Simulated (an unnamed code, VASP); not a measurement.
# Ca4Ga4Si4H5 in two plane-wave programs, part 2 of 2

Aim: how closely do two programs agree when they are given the same cell, functional and k mesh? The structure shown is the end of the VASP relaxation below.

VASP 6.6.1 and the unnamed code.

So far: Set-up; VASP: relaxation, PBEsol.

**3. The unnamed code: single point, PBEsol**

Level of this step: the unnamed code beside VASP: Kohn-Sham DFT, plane waves, PBEsol (unnamed code).

The unnamed code runs on its default PAW (the set named soft_2) files.

The same cell, functional, mesh and smearing now go to the unnamed code, which takes its cutoff from its data sets.

The input, input.yaml:

```yaml
crystal:
  lattice:
    - [-6.11833914, 3.53242475, 4.58288551]
    - [6.11833914, -3.53242475, 4.58288551]
    - [2.03944638, 3.53242475, -4.58288551]
  atoms:
    - { symbol: Ga, position: [0.2763352, 0.27452663, 0.99850298] }
    - { symbol: Ga, position: [0.77337831, 0.77340572, 0.99765456] }
    - { symbol: Ga, position: [0.77492004, 0.27472507, 0.49923562] }
    - { symbol: Ga, position: [0.27673641, 0.77759127, 0.50386597] }
    - { symbol: Ca, position: [0.83059172, 0.66346693, 0.49976334] }
    - { symbol: Ca, position: [0.32895764, 0.16272088, 0.49738046] }
    - { symbol: Ca, position: [0.33303526, 0.66645233, 0.99864251] }
    - { symbol: Ca, position: [0.83135733, 0.16383704, 0.00032751] }
    - { symbol: Si, position: [0.38117569, 0.54776132, 0.4971229] }
    - { symbol: Si, position: [0.88166778, 0.04750894, 0.49793518] }
    - { symbol: Si, position: [0.88176446, 0.54875451, 0.00074642] }
    - { symbol: Si, position: [0.38253277, 0.04907236, 0.00154235] }
    - { symbol: H, position: [0.4673165, 0.46906273, 0.99544416] }
    - { symbol: H, position: [0.96665697, 0.96713727, 0.99622479] }
    - { symbol: H, position: [0.96992948, 0.46985088, 0.50103988] }
    - { symbol: H, position: [0.46765489, 0.96710112, 0.49732316] }
    - { symbol: H, position: [0.0884518, 0.42251143, 0.00683879] }
hamiltonian:
  xc: pbesol
  pseudopotentials: { kind: paw }
kpoints:
  mp_grid: { grid: [4, 4, 4] }
scf:
  occupations: { method: methfessel_paxton, width: 0.15 }
  n_extra_bands: 8
output:
  forces: true
  eigenvalues: true
  write_density: true
  write_potential: true
  elf: true
  volumetric_format: npy
```

Launch:

```bash
> dft run input.yaml --threads 8 --pin off --max-ram 18432MiB --backend cpu --events-out ev --progress --plain --runs-dir out
```

Numbers of over 12 decimals in the logs are rounded to 6 here.

Output:

```text
scf.n_extra_bands = 8 over 57 filled bands (N_el = 113.0): the run solves 65 bands
Engine: dft, aarch64-unknown-linux-gnu
Pseudopotentials: kind: paw
Pseudopotential: Ga, paw, valence charge 13, recommended cutoff 420 eV (normal), Ga.paw
Pseudopotential: Ca, paw, valence charge 10, recommended cutoff 420 eV (normal), Ca.paw
Pseudopotential: Si, paw, valence charge 4, recommended cutoff 420 eV (normal), Si.paw
Pseudopotential: H, paw, valence charge 1, recommended cutoff 420 eV (normal), H.paw
Functional definition: PBEsol
  exchange = pbesol_x
  correlation = pbesol_c
Crystal: 17 atoms, lattice volume = 264.128 Å³
Basis set: ecut = 420 eV, 5197 PW (Γ), exchange–correlation on 120×120×90 points (8 copies of the dense FFT grid, shifted against one another)
Bands: 65, of which v1, the nominal top of the filled ones, is band 57 counted from 1 (56 counted from 0)
Symmetry: 1 space group operations
Space group: P1 (ITA 1), of the structure as read, at distance tolerance 6.4e-5 Å
k-points: 36 of 64 (time reversal used)
Non-local potential: Ga, projectors of the file, l = 0: 2, l = 1: 2, l = 2: 3, l = 3: 1
Non-local potential: Ca, projectors of the file, l = 0: 3, l = 1: 2, l = 2: 2
Non-local potential: Si, projectors of the file, l = 0: 2, l = 1: 2, l = 2: 2
Non-local potential: H, projectors of the file, l = 0: 2, l = 1: 1
PAW form: soft (Blöchl's): semilocal exchange-correlation on the pseudo side does not see the compensation charge
PAW frozen core: Ga, regenerated for the run's functional, and the local potential with it (the file was generated under x = pbe(κ = 0.804, μ = 0.219515), c = pbe(β = 0.066725))
PAW frozen core: Ca, regenerated for the run's functional, and the local potential with it (the file was generated under x = pbe(κ = 0.804, μ = 0.219515), c = pbe(β = 0.066725))
PAW frozen core: Si, regenerated for the run's functional, and the local potential with it (the file was generated under x = pbe(κ = 0.804, μ = 0.219515), c = pbe(β = 0.066725))
PAW one-centre angular grid: Ga, 590 points (default); XC on 64 Gauss nodes
PAW one-centre angular grid: Ca, 110 points (default); XC on 64 Gauss nodes
PAW one-centre angular grid: Si, 110 points (default); XC on 64 Gauss nodes
PAW one-centre angular grid: H, 110 points (default); XC on 64 Gauss nodes
Initial density: superposition of atomic densities (neutral atoms: chi_scale 0, normalization atom), corrected by the library's trained network
Initial wavefunctions: pseudopotential atomic-orbital guess
Functional: x = pbesol(κ = 0.804, μ = 0.123457), c = pbesol(β = 0.046)
SCF iter   1: F=—  HF=-24717.331205 eV  |F-HF|=—  |Δ(HF+E_count)|=         —  Δρ=6.50e-3  dr2=1.12e-1  ethr=1.77e-3  ⟨swp⟩=8.7  Hψ=9877  notcnv=0
preconditioner: auto → Kerker (q_TF=auto, 2.368 Å⁻¹)  [metal: Δε(μ)=0.080 eV  Ē_g=14.397 eV  σ=0.150 eV  W_gap=0.41  n_scr=60 (ndim 8)  ℏωp=23.4 eV  f_vac=0.000  D(μ)=2.31/eV (n_scr^D=10)]
SCF iter   2: F=—  HF=-24717.311540 eV  |F-HF|=—  |Δ(HF+E_count)|=   1.97e-2  S|Δr|=    0.00e0  Δρ=3.59e-3  dr2=4.23e-2  ethr=9.87e-5  ⟨swp⟩=1.0  Hψ=2736  notcnv=0  defer=1
SCF iter   3: F=—  HF=-24717.301081 eV  |F-HF|=—  |Δ(HF+E_count)|=   1.05e-2  S|Δr|=    0.00e0  Δρ=7.75e-4  dr2=1.87e-3  ethr=3.75e-5  ⟨swp⟩=2.0  Hψ=2981  notcnv=0  defer=1
SCF iter   4: F=—  HF=-24717.300178 eV  |F-HF|=—  |Δ(HF+E_count)|=   9.03e-4  S|Δr|=    0.00e0  Δρ=4.68e-4  dr2=5.83e-4  ethr=1.66e-6  ⟨swp⟩=2.0  Hψ=3658  notcnv=0  defer=1
SCF iter   5: F=—  HF=-24717.300107 eV  |F-HF|=—  |Δ(HF+E_count)|=   7.07e-5  S|Δr|=    0.00e0  Δρ=1.55e-4  dr2=1.25e-4  ethr=5.16e-7  ⟨swp⟩=3.0  Hψ=3887  notcnv=0  defer=1
SCF iter   6: F=—  HF=-24717.300091 eV  |F-HF|=—  |Δ(HF+E_count)|=   1.65e-5  S|Δr|=    0.00e0  Δρ=6.58e-5  dr2=1.84e-5  ethr=1.10e-7  ⟨swp⟩=2.0  Hψ=3686  notcnv=0  defer=1
SCF iter   7: F=—  HF=-24717.299929 eV  |F-HF|=—  |Δ(HF+E_count)|=   1.62e-4  S|Δr|=    0.00e0  Δρ=2.78e-5  dr2=2.84e-6  ethr=1.63e-8  ⟨swp⟩=2.0  Hψ=3709  notcnv=0  defer=1
SCF iter   8: F=—  HF=-24717.299928 eV  |F-HF|=—  |Δ(HF+E_count)|=   4.58e-7  S|Δr|=    0.00e0  Δρ=7.76e-6  dr2=3.17e-7  ethr=2.51e-9  ⟨swp⟩=2.0  Hψ=3162  notcnv=0  defer=1
SCF iter   9: F=-24717.299928 eV  HF=-24717.299928 eV  |F-HF|=1.39e-8  |Δ(HF+E_count)|=   5.07e-8  S|Δr|=    0.00e0  Δρ=1.98e-6  dr2=2.45e-8  ethr=8.85e-11  ⟨swp⟩=15.5  Hψ=16292  notcnv=0
SCF 1 converged in 9 iterations: F = -24717.299928 eV  dr2 = 2.45e-8
  greatest PAW one-centre occupation: 0.995 electrons in one spin orbital (limit 2), on the Ca atom at site 7 (counted from 0), in its partial waves of l = 0
SCF converged after 9 iterations
Stability not checked: this state was not tested for a lower state beside it, because cold or Methfessel-Paxton smearing, or corrected tetrahedra, fill the levels in a way that the test cannot read (fill_not_monotonic; see scf.lower_state_search)
Free energy (F): -24717.299928 eV
Harris-Foulkes:  -24717.299928 eV  (|F-HF|=1.39e-8)
Internal energy: -24717.296926 eV  (E = F + TS)
E sigma→0 (E₀):  -24717.299178 eV
Entropy (-TS):   -0.003003 eV (-0.177 meV/atom)
Fermi energy:    8.191872 eV
--- Per-component energies (eV) ---
  E_band       = -697.186030
  E_kinetic    = 1807.830893
  E_local      = -11371.914277  (includes V_loc(G=0)·N_el)
  E_nonlocal   = 2066.405887
  E_hartree    = 4935.413699
  E_xc         = -1086.436491
  E_vxc        = -1166.661628  (∫ρ·V_xc dr)
  E_paw        = -13135.121470  (= ΣΔE_a)
  E_vpaw       = -1903.663310  (= ΣTr[D̂ρ^β])
  E_aug_tail   = -0.005986  (compensation charges beyond the density's cutoff)
  E_ewald      = -7937.522513
  E_core_change = 4.053331  (= ΣΔE_core)
  E_smearing   = -0.003003  (= −TS)
  E_closure    = 0.000000  (closes the sum)
  Σ components = -24717.299928   (vs F -24717.299928, Δ=0.00e0)
--- Forces (eV/Å), atoms counted from 1 ---
  atom   1  Ga    -0.01280950    -0.02553013     0.08769652
  atom   2  Ga    -0.00545081     0.00942448     0.06133595
  atom   3  Ga     0.00769813    -0.00299992     0.08727885
  atom   4  Ga    -0.02009301    -0.02840055     0.08989140
  atom   5  Ca     0.02412613    -0.00143011     0.00214245
  atom   6  Ca    -0.00031000    -0.01729551     0.00632446
  atom   7  Ca     0.00167254     0.00550727    -0.00724501
  atom   8  Ca    -0.01277631    -0.01317307    -0.01463938
  atom   9  Si    -0.01266135     0.01475817     0.07781791
  atom  10  Si    -0.00685752     0.02696206     0.08714428
  atom  11  Si    -0.01523168    -0.02056672     0.07306710
  atom  12  Si     0.03863228    -0.02405500     0.08091836
  atom  13  H      0.00901007     0.02610154    -0.17501834
  atom  14  H     -0.00906480     0.02456872    -0.17712239
  atom  15  H      0.00533537     0.03173051    -0.16912525
  atom  16  H     -0.00902318    -0.01483908    -0.15208885
  atom  17  H      0.01780437     0.00923673     0.04162972
  max |Σ_I F_I| component: 7.78e-6 eV/Å
--- Band table (eV; the first three rows and the last of 36) ---
  k-point 0: bands = [... 53 lower, 6.9511, 7.3874, 7.3998, 7.4086, 8.8182, 9.3389, 9.4476, 9.9122, ... 4 higher]
  k-point 1: bands = [... 53 lower, 6.6995, 6.7113, 7.5158, 8.5594, 8.9015, 10.2275, 10.3075, 10.4024, ... 4 higher]
  k-point 2: bands = [... 53 lower, 7.0849, 7.2709, 7.3125, 8.1544, 9.2652, 9.2909, 9.6042, 10.2153, ... 4 higher]
  k-point 35: bands = [... 53 lower, 7.3895, 8.0290, 8.0396, 8.5713, 8.5783, 9.1073, 9.6235, 9.6303, ... 4 higher]
```

Elapsed: 22 s, on 8 threads of Arm Neoverse N1, shared host; peak memory 1.3 GiB.

**4. Comparison**

Known differences besides the potentials themselves: the data sets hold 113 valence electrons in the unnamed code (default PAW (the set named soft_2) files) and 65 in VASP; the cutoff is 420 eV in the unnamed code and 280 eV in VASP (PREC = Normal, projectors in real space); the unnamed code makes its cores anew for this functional, VASP keeps those of its PBE data sets; VASP leaves aspherical gradient terms in its spheres out (LASPH is not set), the unnamed code keeps them. Total energies have different zeros and are not compared.

At this near-relaxed geometry the largest component of a force difference is 146 meV/Å. VASP's last cycles still show a density residual of 9e-03, so its state may not be settled.

**5. Further runs**

Further runs change the set-up of one program: the unnamed code's method, potentials or start, or VASP's data sets, cutoff or form of LDA. The table gives the unnamed code less VASP for each quantity, since a change that brings one quantity closer may part another.

```csv
run,r.m.s. force difference (meV/Å)
as above,50
cores kept as stored,50
norm-conserving potentials (cutoff 1088 eV),48
```

Wall times of the further runs, in the table's order: the unnamed code 17 s and the unnamed code 76 s, on 8 threads of Arm Neoverse N1, shared host.

**6. Outcome**

```json
{"r.m.s. force difference (single point, PBEsol)": "50 meV/Å"}
```

What this shows: The r.m.s. force difference is 50 meV/Å (single point, PBEsol), beyond the 12 meV/Å picked in this series as the mark of a large difference. For single point, PBEsol, no further run moves any of the tabulated differences by more than a quarter of its size. 1 further run of this series is not shown here. How closely two codes agree says nothing of how well the functional describes the real material.

[Lines on the potential files, build, host, timing and source positions are cut from VASP's logs without a mark.]

[Logs are printed without paths, hosts, clocks, repeated set-up lines and the standing remarks that a program may print on its own settings, such as how far it seeks lower states.]

[Hosts, paths, dates, database ids (printed as entryN), source tags and the programs' standing remarks are cut or masked in the printed files.]
